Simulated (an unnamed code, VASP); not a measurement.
# B26P27 (V_B) in two plane-wave programs, part 2 of 2

One calculation is typed for both programs; each brings its own data sets. How far apart do they land? Of the first pair: The structure shown is the start of the unnamed-code relaxation below; VASP solves that cell, so the two are compared at the walk's first step.

VASP 6.6.1 and the unnamed code.

So far. Step 3 (VASP: single point, r2SCAN, start cell, pair 1): The run ends at a pressure of 1.24 GPa, with forces up to 1.8 eV/Å.

**4. Side by side**

Known differences besides the potentials themselves: VASP starts from the moments at which the unnamed code ended; VASP keeps PBE cores, the unnamed code makes them for the functional; fixed occupations in the unnamed code, narrow Gaussian smearing in VASP; the cutoff is 500 eV in the unnamed code and 460 eV in VASP (PREC = Accurate, projectors in real space). Total energies have different zeros and are not compared.

Forces on 10 of the 53 atoms, those with the largest forces and the largest differences (eV/Å; atoms numbered as in POSCAR):

| atom | unnamed code x, y, z | VASP x, y, z |
| --- | --- | --- |
| B18 | 0.657, 1.324, 0.655 | 0.602, 1.385, 0.587 |
| B24 | 0.989, 1.028, 0.577 | 0.990, 1.012, 0.579 |
| P29 | 0.235, -1.100, -0.914 | 0.238, -1.093, -0.905 |
| P31 | -1.348, -0.677, -0.397 | -1.362, -0.691, -0.402 |
| P34 | -0.353, 0.191, 0.440 | -0.335, 0.159, 0.552 |
| P35 | 0.698, 1.140, -0.661 | 0.696, 1.150, -0.666 |
| P37 | -0.635, 0.077, 0.515 | -0.676, -0.023, 0.583 |
| P38 | -0.147, 0.436, 0.551 | -0.185, 0.513, 0.643 |
| P41 | -1.176, -0.476, -1.325 | -1.178, -0.453, -1.322 |
| P45 | 0.861, -1.305, -0.275 | 0.867, -1.310, -0.287 |

The forces differ by 28 meV/Å r.m.s., which is 4.4 % of the r.m.s. force of 0.633 eV/Å (both taken over all components). Moments aren't recorded for both runs of this pair, so they may hold unlike magnetic states. The cell carries a charge of -3 e against a uniform background, so its pressure also hangs on how the neutralising background is counted, and in a defect's cell a gap may be the spacing between its levels.

**5. The unnamed code: relaxation, r2SCAN**

This run makes the geometry at which the two programs are then compared.

The structure compared here is the end of the unnamed-code relaxation.

This is the run of step 2 again, met here at its other cell.

**6. VASP: single point, r2SCAN, relaxed atoms in a fixed cell, pair 2**

The same cell, functional and mesh now go to VASP, with its own data sets.

The input, INCAR:

```
SYSTEM = B26P27
PREC = Accurate
ENCUT = 460
EDIFF = 1E-06
NELM = 200
ISMEAR = 0
SIGMA = 0.01
LREAL = Auto
ALGO = Normal
METAGGA = R2SCAN
LASPH = .TRUE.
NELECT = 216
NBANDS = 145
ISPIN = 2
MAGMOM = 0.01 0.01 0.01 0.01 0.02 0.01 0 0.01 0.01 0.01 0 0.01 0.02 0.01 0.01 0.01 0.01 0.02 0.01 0.01 0.01 0.01 0.01 0.01 0.02 0.01 0.02 0.01 0 0.01 0.01 0 0.01 0.02 0.01 0.01 0.01 0.1 0.01 0.07 0.01 0.02 0.01 0.01 0 0.1 0.01 0 0.01 0.01 0.01 0.01 0.01
LORBIT = 11
LWAVE = .FALSE.
LCHARG = .FALSE.
ISIF = 2
ISYM = 0
NUPDOWN = 2
GGA_COMPAT = .FALSE.
LMIXTAU = .TRUE.
```

The input, POSCAR:

```
B26P27
1.0
    0.0000000000      6.9066245700      6.9066245700
    6.9066245700      0.0000000000      6.9066245700
    6.9066245700      6.9066245700      0.0000000000
B P
26 27
Direct
    0.0005845800      0.9989298298      0.0000134753
    0.0000802540      0.9993140976      0.3335781939
    0.0003860116      0.0012527136      0.6657609750
    0.0012596085      0.3311570134      0.0007192949
    0.9988479550      0.3311354369      0.3371136656
    0.0020683545      0.3302709452      0.6653883643
    0.0011912211      0.6648982006      0.0006249487
    0.9999598982      0.6653316263      0.3339324174
    0.0005461370      0.6660063096      0.6658565228
    0.3341209488      0.9992901162      0.9995523164
    0.3338816201      0.9987459549      0.3333602554
    0.3339721785      0.9991172192      0.6660194919
    0.3376356683      0.3310815602      0.9983806410
    0.3339941442      0.3316599929      0.3334386835
    0.3368659222      0.3298713981      0.6634084459
    0.3344784025      0.6653189448      0.9994101977
    0.3339039031      0.6653576733      0.3333488223
    0.3362679573      0.6662109504      0.6645101661
    0.6662562005      0.0011822783      0.9999893310
    0.6665455163      0.9991186926      0.3334458580
    0.6642457987      0.0025233324      0.6637278499
    0.6658779945      0.3302223941      0.0015589927
    0.6639292315      0.3298511701      0.3363522541
    0.6663888165      0.6659975412      0.9999771665
    0.6650700229      0.6662995052      0.3356342602
    0.6649572508      0.6671134235      0.6643783451
    0.2497535446      0.2493126846      0.2492043659
    0.2494847531      0.2496889477      0.5841045932
    0.2519380217      0.2492080488      0.9146755361
    0.2502633580      0.5817572152      0.2497161344
    0.2513012100      0.5808298079      0.5834179664
    0.2515458065      0.5813300383      0.9155481747
    0.2500090651      0.9158329602      0.2494515994
    0.2497859833      0.9148482624      0.5835059791
    0.2509006635      0.9154498475      0.9158177635
    0.5846503149      0.2497236794      0.2489096728
    0.5844835749      0.2511564320      0.5839534668
    0.5875617625      0.2488574407      0.9143408251
    0.5839619214      0.5808348159      0.2507420413
    0.5844423706      0.5804435502      0.5837350731
    0.5842044404      0.5815274618      0.9155622378
    0.5840937880      0.9148296539      0.2492056357
    0.5846553218      0.9145983135      0.5840898608
    0.5844568773      0.9166128448      0.9147231072
    0.9151945196      0.2492084906      0.2514147736
    0.9149622758      0.2489394595      0.5869545309
    0.9168445628      0.2490484008      0.9163131438
    0.9161189759      0.5813748781      0.2509372413
    0.9161238386      0.5815859265      0.5836438686
    0.9168671732      0.5822313791      0.9162937460
    0.9163649496      0.9154345720      0.2503730300
    0.9152308957      0.9166397171      0.5839159797
    0.9167398569      0.9155719771      0.9162447242
```

The input, KPOINTS:

```
Points of the shifted mesh
8
Reciprocal
 0.2500000000  0.2500000000  0.2500000000 1
 0.2500000000  0.2500000000  0.7500000000 1
 0.2500000000  0.7500000000  0.2500000000 1
 0.2500000000  0.7500000000  0.7500000000 1
 0.7500000000  0.2500000000  0.2500000000 1
 0.7500000000  0.2500000000  0.7500000000 1
 0.7500000000  0.7500000000  0.2500000000 1
 0.7500000000  0.7500000000  0.7500000000 1
```

Potentials, in the order of the species: B and P (PBE family, release 64).

On the command line:

```console
$ export OMP_NUM_THREADS=3
$ mpirun -np 1 vasp_std
```

Numbers of over 12 decimals in the logs are rounded to 6 here.

Output:

```text
[banner, memory and clock lines left out]
running    1 mpi-ranks, on    1 nodes
[...]
Offloading initialized ...    1 GPUs detected
[...]
[... a notice as in an earlier step ...]

 LDA part: xc-table for (None), standard interpolation
 POSCAR, INCAR and KPOINTS ok, starting setup
[...]
entering main loop
       N       E                     dE             d eps       ncg     rms          rms(c)
DAV:   1     0.551802259109E+03    0.55180E+03   -0.90638E+04  4640   0.124E+03
DAV:   2    -0.415407284967E+03   -0.96721E+03   -0.91754E+03  5620   0.220E+02
DAV:   3    -0.480401488511E+03   -0.64994E+02   -0.63979E+02  5760   0.536E+01
DAV:   4    -0.481922147247E+03   -0.15207E+01   -0.15062E+01  5784   0.868E+00
DAV:   5    -0.481966941460E+03   -0.44794E-01   -0.44659E-01  5760   0.132E+00BRMIX: very serious problems
 the old and the new charge density differ
 old charge density:   213.00000 new  216.00000
    0.384E+01
DAV:   6    -0.432757964903E+03    0.49209E+02   -0.23594E+01  5328   0.106E+01    0.237E+01
DAV:   7    -0.431870331758E+03    0.88763E+00   -0.78096E+00  5936   0.559E+00    0.514E+00
DAV:   8    -0.431814706214E+03    0.55626E-01   -0.55784E-01  5496   0.186E+00    0.271E+00
DAV:   9    -0.431815521261E+03   -0.81505E-03   -0.46123E-02  5728   0.507E-01    0.170E+00
[...]
DAV:  13    -0.431820849775E+03   -0.37593E-04   -0.10152E-04  5632   0.272E-02    0.456E-02
DAV:  14    -0.431820853042E+03   -0.32670E-05   -0.23346E-05  5624   0.119E-02    0.191E-02
DAV:  15    -0.431820853474E+03   -0.43267E-06   -0.49439E-06  5216   0.511E-03
   1 F= -.43182085E+03 E0= -.43182072E+03  d E =-.263033E-03  mag=     2.0000
```

Parts of OUTCAR (step 6):

```text
  FREE ENERGIE OF THE ION-ELECTRON SYSTEM (eV)
  ---------------------------------------------------
  free  energy   TOTEN  =      -431.8208534745 eV

  energy  without entropy=     -431.8205904412  energy(sigma->0) =     -431.82072196

 magnetization (x)
# of ion       s       p       d       tot
------------------------------------------
    1        0.007   0.001   0.000   0.008
    2        0.005   0.002   0.000   0.006
    3        0.004   0.016   0.000   0.020
    4        0.006   0.003   0.000   0.009
    5        0.004   0.016   0.000   0.021
    6        0.003   0.001   0.000   0.004
    7        0.003   0.002   0.000   0.005
    8        0.004   0.001   0.000   0.005
    9        0.004   0.003   0.000   0.007
   10        0.004   0.002   0.000   0.006
   11        0.002   0.001   0.000   0.004
   12        0.003   0.001   0.000   0.005
   13        0.005   0.018   0.000   0.023
[...]
--------------------------------------------------
tot          0.222   0.629   0.000   0.851

[... 1 part as in an earlier step ...]
```

The run ends at a pressure of 0.81 GPa, with forces up to 0.17 eV/Å.

**7. Comparison**

What differs besides the data sets and the points named for the pairs above, as far as they apply: site moments are counted in spheres of each program's own size. Total energies have different zeros and are not compared.

Compared:

| quantity | unnamed code | VASP | difference |
| --- | --- | --- | --- |
| total moment, fixed by the input (μB) | 2.00 | 2.00 | 0.00 |
| moment on P46 (μB) | 0.10 | 0.16 | -0.06 |
| moment on P40 (μB) | 0.07 | 0.12 | -0.05 |
| moment on P38 (μB) | 0.10 | 0.12 | -0.02 |

Forces on 7 of the 53 atoms, those with the largest forces and the largest differences (eV/Å; atoms numbered as in POSCAR):

| atom | unnamed code x, y, z | VASP x, y, z |
| --- | --- | --- |
| B18 | 0.001, -0.002, 0.001 | -0.059, 0.075, -0.095 |
| B19 | -0.002, -0.002, 0.001 | 0.071, 0.037, -0.050 |
| P34 | 0.001, 0.001, -0.002 | 0.022, -0.043, 0.113 |
| P37 | -0.001, 0.000, -0.001 | -0.039, 0.007, -0.061 |
| P38 | 0.003, 0.000, -0.002 | -0.025, -0.033, -0.060 |
| P40 | 0.000, 0.001, -0.002 | -0.071, 0.032, 0.147 |
| P46 | 0.000, -0.001, -0.001 | 0.048, -0.087, 0.138 |

The forces differ by 30 meV/Å r.m.s., where the r.m.s. force is 0.001 eV/Å in the unnamed code and 0.030 eV/Å in VASP: the atoms lie near their places of rest in the unnamed code, so a percentage would say little (all taken over all components). The cell carries a charge of -3 e against a uniform background, so its pressure also hangs on how the neutralising background is counted, and in a defect's cell a gap may be the spacing between its levels.

**8. Results**

```
r.m.s. force difference (single point, r2SCAN, start cell, pair 1)                    : 4.4 % of the r.m.s. force
r.m.s. force difference (single point, r2SCAN, relaxed atoms in a fixed cell, pair 2) : 30 meV/Å
```

The r.m.s. force difference is 30 meV/Å (single point, r2SCAN, relaxed atoms in a fixed cell, pair 2), beyond the 12 meV/Å picked in this series as the mark of a large difference. What causes the difference of the single point, r2SCAN, start cell, pair 1 pair stays open here. What causes the difference of the single point, r2SCAN, relaxed atoms in a fixed cell, pair 2 pair stays open here. Such differences can come from data sets, numerical settings and the points named under the comparisons, not from the functional's error against experiment.

[Lines on the potential files, build, host, timing and source positions are cut from VASP's logs without a mark.]

[Logs are printed without paths, hosts, clocks, repeated set-up lines and the standing remarks that a program may print on its own settings, such as how far it seeks lower states.]

[Hosts, paths, dates, database ids (printed as entryN), source tags and the programs' standing remarks are cut or masked in the printed files.]

[VASP runs that did not converge can be left out without a line of their own.]
